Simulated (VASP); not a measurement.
# CrB4 (Immm) in VASP: a series of runs

Runs on CrB4. Level: PBEsol. Tasks: single point.

Everything below comes from runs of VASP 6.6.1. Logs are shortened: lines on timing, memory, paths and dates and some standing lists are left out, and cuts for length are marked.

### Step 1. The cell of the first run

Symmetry: Immm, No. 71, orthorhombic system. Conventional cell: a = 2.754 Å, b = 4.611 Å, c = 5.386 Å, α = 90.00°, β = 90.00°, γ = 90.00°. Cr (site symmetry mmm) has 12 B at 2.05 to 2.14 Å and 2 Cr at 2.75 Å within 2.8 Å. B (site symmetry m) has 4 B at 1.69 to 1.80 Å and 3 Cr at 2.05 to 2.14 Å within 2.2 Å.

### Step 2. Single point, PBEsol (6.84 Å³/atom)

File INCAR:

```
SYSTEM = CrB4
ALGO = Normal
EDIFF = 1E-6
ENCUT = 520
GGA = PS
ISIF = 2
ISMEAR = 0
LASPH = .True.
LCHARG = .False.
LREAL = .False.
LWAVE = .False.
NBANDS = 20
NELM = 100
PREC = Accurate
SIGMA = 0.1
```

File KPOINTS:

```
k-points
0
Gamma
  14 14 14
  0 0 0
```

File POSCAR:

```
CrB4
1.0
   -1.3770610357      2.3055124779      2.6931258759
    1.3770610357     -2.3055124779      2.6931258759
    1.3770610357      2.3055124779     -2.6931258759
Cr B
1 4
Direct
    0.0000000000      0.0000000000      0.0000000000
    0.8519514031      0.6569559941      0.1949954090
    0.1480485969      0.3430440059      0.8050045910
    0.5380394148      0.3430440059      0.1949954090
    0.4619605852      0.6569559941      0.8050045910
```

Potentials or basis: VASP PAW PBE potentials, release 64 (Cr_pv, B).

Command:

```console
$ cat potpaw_PBE.64/Cr_pv/POTCAR potpaw_PBE.64/B/POTCAR > POTCAR
$ mpirun -np 1 vasp_std > vasp.out
```

OUTCAR:

```text
SYSTEM = CrB4
   EDIFF = 1E-6
   ENCUT = 520
   GGA = PS
   ISIF = 2
   ISMEAR = 0
   LASPH = .True.
   LREAL = .False.
   NELM = 100
   PREC = Accurate

 ion  position               nearest neighbor table
   1  0.000  0.000  0.000-   4 2.05   5 2.05   3 2.05   2 2.05   3 2.14   2 2.14   3 2.14   2 2.14
                             4 2.14   5 2.14   4 2.14   5 2.14
   2  0.852  0.657  0.195-   4 1.69   3 1.78   3 1.78   5 1.80   1 2.05   1 2.14   1 2.14
   3  0.148  0.343  0.805-   5 1.69   2 1.78   2 1.78   4 1.80   1 2.05   1 2.14   1 2.14
   4  0.538  0.343  0.195-   2 1.69   5 1.78   5 1.78   3 1.80   1 2.05   1 2.14   1 2.14
   5  0.462  0.657  0.805-   3 1.69   4 1.78   4 1.78   2 1.80   1 2.05   1 2.14   1 2.14

  LATTYP: Found a body centered orthorhombic cell.
 ALAT       =     2.7541220714
 B/A-ratio  =     1.6742267903
 C/A-ratio  =     1.9557055251

  Lattice vectors:

 A1 = (  -1.3770610357,   2.3055124779,   2.6931258759)
 A2 = (   1.3770610357,  -2.3055124779,   2.6931258759)
 A3 = (   1.3770610357,   2.3055124779,  -2.6931258759)

Analysis of symmetry for initial positions (statically):
=====================================================================
 Subroutine PRICEL returns:
 Original cell was already a primitive cell.

 Routine SETGRP: Setting up the symmetry group for a
 body centered orthorhombic supercell.

 Subroutine GETGRP returns: Found  8 space group operations
 (whereof  8 operations were pure point group operations)
 out of a pool of  8 trial point group operations.

The static configuration has the point symmetry D_2h.

Analysis of symmetry for dynamics (positions and initial velocities):
=====================================================================
 Subroutine PRICEL returns:
 Original cell was already a primitive cell.

 Routine SETGRP: Setting up the symmetry group for a
 body centered orthorhombic supercell.

 Subroutine GETGRP returns: Found  8 space group operations
 (whereof  8 operations were pure point group operations)
 out of a pool of  8 trial point group operations.

The dynamic configuration has the point symmetry D_2h.

 Subroutine INISYM returns: Found  8 space group operations
 (whereof  8 operations are pure point group operations),
 and found     1 'primitive' translations

----------------------------------------------------------------------------------------

                                     Primitive cell

  volume of cell :      34.2009

  direct lattice vectors                    reciprocal lattice vectors
    -1.377061036  2.305512478  2.693125876     0.000000000  0.216871522  0.185657865
     1.377061036 -2.305512478  2.693125876     0.363092112  0.000000000  0.185657865
     1.377061036  2.305512478 -2.693125876     0.363092112  0.216871522  0.000000000

  length of vectors
     3.803237025  3.803237025  3.803237025     0.285485726  0.407804763  0.422929236

  position of ions in fractional coordinates (direct lattice)
     0.000000000  0.000000000  0.000000000
     0.851951403  0.656955994  0.194995409
     0.148048597  0.343044006  0.805004591
     0.538039415  0.343044006  0.194995409
     0.461960585  0.656955994  0.805004591

  ion indices of the primitive-cell ions
   primitive index   ion index
                 1           1
                 2           2
                 3           3
                 4           4
                 5           5

----------------------------------------------------------------------------------------

 KPOINTS: k-points

Automatic generation of k-mesh.
 Grid dimensions read from file:
 generate k-points for:   14   14   14

 Generating k-lattice:

  Cartesian coordinates                     Fractional coordinates (reciprocal lattice)
     0.000000000  0.015490823  0.013261276     0.071428571 -0.000000000  0.000000000
     0.025935151  0.000000000  0.013261276     0.000000000  0.071428571  0.000000000
     0.025935151  0.015490823  0.000000000     0.000000000 -0.000000000  0.071428571

  Length of vectors
     0.020391838  0.029128912  0.030209231

  Shift w.r.t. Gamma in fractional coordinates (k-lattice)
     0.000000000  0.000000000  0.000000000

 Subroutine IBZKPT returns following result:
 ===========================================

 Found    428 irreducible k-points:

 Following reciprocal coordinates:
            Coordinates               Weight
  0.000000  0.000000  0.000000      1.000000
  0.071429  0.000000  0.000000      4.000000
  0.142857  0.000000 -0.000000      4.000000
  0.214286  0.000000 -0.000000      4.000000
  0.285714  0.000000 -0.000000      4.000000
  0.357143 -0.000000  0.000000      4.000000
[... 16 lines left out ...]
  0.000000  0.142857 -0.000000      4.000000
  0.071429  0.142857 -0.000000      8.000000
 [... further k-points ...]
   k-points           NKPTS =    428   k-points in BZ     NKDIM =    428   number of bands    NBANDS=     20
   number of dos      NEDOS =    301   number of ions     NIONS =      5
   total plane-waves  NPLWV =  21952
   dimension x,y,z NGX =    28 NGY =   28 NGZ =   28
   dimension x,y,z NGXF=    56 NGYF=   56 NGZF=   56
   ions per type =               1   4
   NGX,Y,Z   is equivalent  to a cutoff of  12.24, 12.24, 12.24 a.u.
   NGXF,Y,Z  is equivalent  to a cutoff of  24.48, 24.48, 24.48 a.u.
 SYSTEM =  CrB4
   PREC   = accura    normal or accurate (medium, high low for compatibility)
   ISTART =      0    job   : 0-new  1-cont  2-samecut
   ICHARG =      2    charge: 1-file 2-atom 10-const
   ISPIN  =      1    spin polarized calculation?
   LNONCOLLINEAR =      F non collinear calculations
   LSORBIT =      F    spin-orbit coupling
   LASPH  =      T    aspherical Exc in radial PAW
   ENCUT  =  520.0 eV  38.22 Ry    6.18 a.u.   7.07  7.07  7.07*2*pi/ulx,y,z
   NELM   =    100;   NELMIN=  2; NELMDL= -5     # of ELM steps
   EDIFF  = 0.1E-05   stopping-criterion for ELM
   LREAL  =      F    real-space projection
   EDIFFG = 0.1E-04   stopping-criterion for IOM
   NSW    =      0    number of steps for IOM
   IBRION =     -1    ionic relax: 0-MD 1-quasi-New 2-CG
   NFREE  =      0    steps in history (QN), initial steepest desc. (CG)
   ISIF   =      2    stress and relaxation
   ISYM   =      2    0-nonsym 1-usesym 2-fastsym
   POTIM  = 0.5000    time-step for ionic-motion
   TEBEG  =    0.0;   TEEND  =   0.0 temperature during run
   PSTRESS=    0.0 pullay stress
   NELECT =      24.0000    total number of electrons
   NUPDOWN=      -1.0000    fix difference up-down
   EMIN   =  10.00;   EMAX   =-10.00  energy-range for DOS
   EFERMI =   0.00;   METHOD = LEGACY
   ISMEAR =     0;   SIGMA  =   0.10  broadening in eV -4-tet -1-fermi 0-gaus
   EFERMI_NEDOS =   21; number of points for ismear=-14 and -15
   IALGO  =     38    algorithm
   IMIX   =      4    mixing-type and parameters
     AMIX     =   0.40;   BMIX     =  1.00
     AMIX_MAG =   1.60;   BMIX_MAG =  1.00
  volume/ion in A,a.u.               =       6.84        46.16
  Fermi-wavevector in a.u.,A,eV,Ry     =   1.454787  2.749149 28.795449  2.116406
  Thomas-Fermi vector in A             =   2.571897
   LORBIT       =      0    0 simple, 1 ext, 2 COOP (PROOUT), +10 PAW based schemes
   GGA     = PS    functional components
   LHFCALC =     F    Hartree Fock is set to
   AEXX    =    0.0000 exact exchange contribution
   IVDW    =     0    specifies the selected vdW correction
   LEPSILON=     F    determine dielectric tensor
   LRPA    =     F    only Hartree local field effects (RPA)
 non-spin polarized calculation
 Gauss-broadening in eV      SIGMA  =   0.10
  energy-cutoff  :      520.00
  volume of cell :       34.20
 maximum number of plane-waves:       936
   NGX = 15   NGY = 15   NGZ = 15

 number of electron      23.9999998 magnetization

 Free energy of the ion-electron system (eV)
  ---------------------------------------------------
  ext. energy  EPLUGINS =         0.00000000
  ---------------------------------------------------
  free energy    TOTEN  =       -40.00076508 eV

  energy without entropy =      -39.99902690  energy(sigma->0) =      -39.99989599

 E-fermi :   9.5336     XC(G=0): -13.2322

 val. band max:        9.5010716127   @ k =   0.5000  -0.4286   0.2857
 cond. band min:       9.5353816568   @ k =  -0.3571  -0.3571   0.2857
 fundamental gap:      0.0343100441
 Fermi energy:         9.5336345651

 k-point     1 :       0.0000    0.0000    0.0000
  band No.  band energies     occupation
      1     -33.3886      2.00000
      2     -33.3866      2.00000
      3     -33.3104      2.00000
      4      -5.7030      2.00000
      5       0.9928      2.00000
      6       3.4710      2.00000
[... 12 lines left out ...]
     19      15.8585      0.00000
     20      16.9925      0.00000

 k-point     2 :       0.0714    0.0000    0.0000
  band No.  band energies     occupation
      1     -33.3891      2.00000
      2     -33.3868      2.00000
      3     -33.3105      2.00000
      4      -5.6492      2.00000
      5       0.8715      2.00000
      6       3.2191      2.00000
[... 12 lines left out ...]
     19      16.0186      0.00000
     20      16.9928      0.00000

 k-point     3 :       0.1429    0.0000   -0.0000
  band No.  band energies     occupation
      1     -33.3912      2.00000
      2     -33.3870      2.00000
      3     -33.3108      2.00000
      4      -5.4889      2.00000
      5       0.4751      2.00000
      6       2.8677      2.00000
[... 12 lines left out ...]
     19      16.4494      0.00000
     20      16.9935      0.00000

 k-point     4 :       0.2143    0.0000   -0.0000
  band No.  band energies     occupation
      1     -33.3944      2.00000
      2     -33.3870      2.00000
      3     -33.3113      2.00000
      4      -5.2244      2.00000
      5      -0.1695      2.00000
      6       2.7309      2.00000
[... 429 lines left out ...]
 k-point    23 :       0.0000    0.1429   -0.0000
  band No.  band energies     occupation
      1     -33.3845      2.00000
      2     -33.3808      2.00000
      3     -33.3621      2.00000
      4      -5.2760      2.00000
      5       1.1252      2.00000
      6       3.3363      2.00000
[... 12 lines left out ...]
     19      16.6670      0.00000
     20      16.9923      0.00000

 k-point    24 :       0.0714    0.1429   -0.0000
  band No.  band energies     occupation
      1     -33.3861      2.00000
      2     -33.3813      2.00000
      3     -33.3624      2.00000
      4      -5.1345      2.00000
      5       0.8503      2.00000
      6       2.9657      2.00000
[... 12 lines left out ...]
     19      16.9914      0.00000
     20      17.1235      0.00000

 [... further k-points ...]

------------------------ aborting loop because EDIFF is reached ----------------------------------------

  FORCE on cell =-STRESS in cart. coord.  units (eV):
  Direction    XX          YY          ZZ          XY          YZ          ZX
  --------------------------------------------------------------------------------------
  -------------------------------------------------------------------------------------
  Total        4.2593024      4.2473875      4.2918239      0.0000000      0.0000000      0.0000000
  in kB      199.5316268    198.9734599    201.0551345      0.0000000      0.0000000      0.0000000
  external PRESSURE =     199.8534071 kB  Pullay stress =       0.0000000 kB

 VOLUME and BASIS-vectors are now :
 -----------------------------------------------------------------------------
  energy-cutoff  :      520.00
  volume of cell :       34.20
      direct lattice vectors                 reciprocal lattice vectors
    -1.377061036  2.305512478  2.693125876     0.000000000  0.216871522  0.185657865
     1.377061036 -2.305512478  2.693125876     0.363092112  0.000000000  0.185657865
     1.377061036  2.305512478 -2.693125876     0.363092112  0.216871522  0.000000000

 POSITION                                       TOTAL-FORCE (eV/Angst)
 -----------------------------------------------------------------------------------
      0.00000      0.00000      0.00000         0.000000     -0.000000      0.000000
     -0.00000      0.89913      3.53853        -0.000000     -0.001794     -0.002016
      1.37706      1.40638     -0.84540         0.000000      0.001794      0.002016
      0.00000      0.89913      1.84772         0.000000     -0.001794      0.002016
      1.37706      1.40638      0.84540         0.000000      0.001794     -0.002016
 -----------------------------------------------------------------------------------
    total drift:                                0.000000     -0.000000      0.000000

  FREE ENERGIE OF THE ION-ELECTRON SYSTEM (eV)
  ---------------------------------------------------
  free  energy   TOTEN  =       -40.0007650791 eV

  energy  without entropy=      -39.9990269024  energy(sigma->0) =      -39.99989599
```

It took 2.6 min on 1 thread of AMD EPYC 9R45 (Zen 5), shared host; peak memory 0.34 GiB.

What came out:

| Quantity | Value |
| --- | --- |
| Free energy | -40.0008 eV |
| Pressure | 20.0 GPa |
| Band gap on the k mesh | zero (bands 12 and 13 overlap by 0.50 eV) |

Forces on the atoms (eV/Å):
```
Cr   0.000  0.000  0.000
B    0.000 -0.002 -0.002
B    0.000  0.002  0.002
B    0.000 -0.002  0.002
B    0.000  0.002 -0.002
```

Caveat: the cell stands under pressure; the PAW data sets were made with another functional, which shifts forces and pressure a little; the run has no spin polarisation.

### Step 3. Single point, PBEsol (7.06 Å³/atom)

This run uses another cell than the first one, of 7.06 Å³/atom.

File INCAR:

```
PREC = Accurate ; ENCUT = 520
EDIFF = 1E-7 ; ISMEAR = 0
SIGMA = 0.1 ; LREAL = F
LASPH = T ; NELM = 80
ALGO = Normal ; ISIF = 2
LWAVE = F ; LCHARG = F
GGA = PS ; NBANDS = 20
```

File KPOINTS:

```
regular mesh
0
Gamma
  14 14 14
```

File POSCAR:

```
CrB4
1.0
   -1.3957725426      2.3301987695      2.7127737921
    1.3957725426     -2.3301987695      2.7127737921
    1.3957725426      2.3301987695     -2.7127737921
Cr B
1 4
Direct
    0.0000000000      0.0000000000      0.0000000000
    0.8527371170      0.6573028527      0.1954342643
    0.1472628830      0.3426971473      0.8045657357
    0.5381314115      0.3426971473      0.1954342643
    0.4618685885      0.6573028527      0.8045657357
```

Potentials or basis: VASP PAW PBE potentials, release 64 (Cr_pv, B).

Command:

```console
$ cat potpaw_PBE.64/Cr_pv/POTCAR potpaw_PBE.64/B/POTCAR > POTCAR
$ mpirun -np 1 vasp_std > vasp.out
```

Wall time 3.4 min (1 thread of AMD EPYC 9R45 (Zen 5), shared host); peak memory 0.35 GiB.

Results (log left out):

```
Free energy            : -40.1005 eV
Pressure               : 9.3 GPa
Largest force          : 0.003 eV/Å
Band gap on the k mesh : zero (bands 12 and 13 overlap by 0.51 eV)
```

Forces in eV/Å, atoms in the order of the input:
```
Cr   0.000  0.000  0.000
B    0.000 -0.002 -0.002
B    0.000  0.002  0.002
B    0.000 -0.002  0.002
B    0.000  0.002 -0.002
```

Stress tensor (GPa, compression positive):
```
9.33 0.00 0.00
0.00 9.26 0.00
0.00 0.00 9.44
```

Levels at points of the mesh, in eV from the Fermi level:
| k point | band 8 | band 9 | band 10 | band 11 | band 12 | band 13 | band 14 | band 15 | band 16 | band 17 |
| --- | --- | --- | --- | --- | --- | --- | --- | --- | --- | --- |
| (0.00, 0.00, 0.00) | -5.23 | -4.64 | -2.71 | -2.47 | -0.82 | 3.42 | 4.20 | 4.56 | 4.67 | 4.79 |
| (0.50, 0.00, 0.00) | -3.65 | -3.13 | -2.85 | -2.21 | -0.19 | 0.24 | 2.78 | 3.87 | 3.98 | 7.07 |
| (0.00, 0.50, 0.00) | -5.28 | -4.76 | -4.34 | -3.74 | -2.11 | 1.64 | 3.03 | 3.21 | 3.54 | 7.03 |
| (0.50, 0.50, 0.00) | -6.21 | -4.65 | -4.58 | -1.96 | -0.55 | 0.84 | 1.72 | 2.96 | 4.65 | 5.24 |
| (0.50, 0.50, 0.50) | -2.42 | -2.25 | -1.93 | -0.76 | -0.01 | 0.05 | 0.73 | 2.97 | 3.15 | 7.43 |

Caveat: the cell stands under pressure; the PAW data sets were made with another functional, which shifts forces and pressure a little; the run has no spin polarisation.

### Step 4. Single point, PBEsol

This run uses another cell than the first one, of 7.28 Å³/atom.

File INCAR:

```
  PREC = Accurate
  ENCUT = 520
  EDIFF = 1E-6
  ISMEAR = 0
  SIGMA = 0.1
  LREAL = F
  LASPH = T
  NELM = 80
  ALGO = Normal
  ISIF = 2
  LWAVE = F
  LCHARG = F
  GGA = PS
  NBANDS = 20
```

KPOINTS is that of step 3.

File POSCAR:

```
CrB4
1.0
   -1.4142656176      2.3545573786      2.7315503143
    1.4142656176     -2.3545573786      2.7315503143
    1.4142656176      2.3545573786     -2.7315503143
Cr B
1 4
Direct
    0.0000000000      0.0000000000      0.0000000000
    0.8534736227      0.6576399625      0.1958336601
    0.1465263773      0.3423600375      0.8041663399
    0.5381936976      0.3423600375      0.1958336601
    0.4618063024      0.6576399625      0.8041663399
```

Command:

```console
$ cat potpaw_PBE.64/Cr_pv/POTCAR potpaw_PBE.64/B/POTCAR > POTCAR
$ mpirun -np 1 vasp_std > vasp.out
```

It took 3 min on 1 thread of AMD EPYC 9R45 (Zen 5), shared host; peak memory 0.36 GiB.

It converged, with:

| Property | Result |
| --- | --- |
| Free energy | -40.1328 eV |
| Pressure | 0.1 GPa |
| Band gap on the k mesh | zero (bands 12 and 13 overlap by 0.51 eV) |

Stress tensor (GPa, compression positive):
```
0.09 0.00 0.00
0.00 0.09 0.00
0.00 0.00 0.20
```

Levels at points of the mesh, in eV from the Fermi level:
```csv
k point,band 8,band 9,band 10,band 11,band 12,band 13,band 14,band 15,band 16,band 17
"(0.00, 0.00, 0.00)",-5.03,-4.46,-2.67,-2.43,-0.78,3.30,4.06,4.49,4.50,4.73
"(0.50, 0.00, 0.00)",-3.54,-3.07,-2.78,-2.12,-0.19,0.17,2.70,3.74,3.91,6.85
"(0.00, 0.50, 0.00)",-5.21,-4.61,-4.21,-3.67,-2.00,1.55,2.97,3.06,3.42,6.83
"(0.50, 0.50, 0.00)",-6.05,-4.55,-4.43,-1.87,-0.49,0.87,1.62,2.88,4.53,5.04
"(0.50, 0.50, 0.50)",-2.33,-2.26,-1.85,-0.74,0.04,0.05,0.73,2.85,3.16,7.41
```

Caveat: the PAW data sets were made with another functional, which shifts forces and pressure a little; the run has no spin polarisation.

### Step 5. Summary

```csv
cell,gap on the mesh (eV),pressure (GPa)
"a = 3.803 Å, angles 137.5, 105.4, 89.8°, 5 atoms",none,20.0
"a = 3.839 Å, angles 137.4, 105.3, 90.1°, 5 atoms",none,9.3
"a = 3.874 Å, angles 137.2, 105.1, 90.3°, 5 atoms",none,0.1
```

Alike in all rows: task single point; level PBEsol; potentials or basis VASP PAW PBE potentials, release 64 (Cr_pv, B); no spin polarisation; k mesh 14 × 14 × 14; cutoff (eV) 520; smearing gaussian 0.1 eV.

Caveats: the PAW data sets were made with another functional, which shifts forces and pressure a little; the run has no spin polarisation; the cell stands under pressure (at least some runs).

Absolute energies hang on the potentials; compare differences alone.
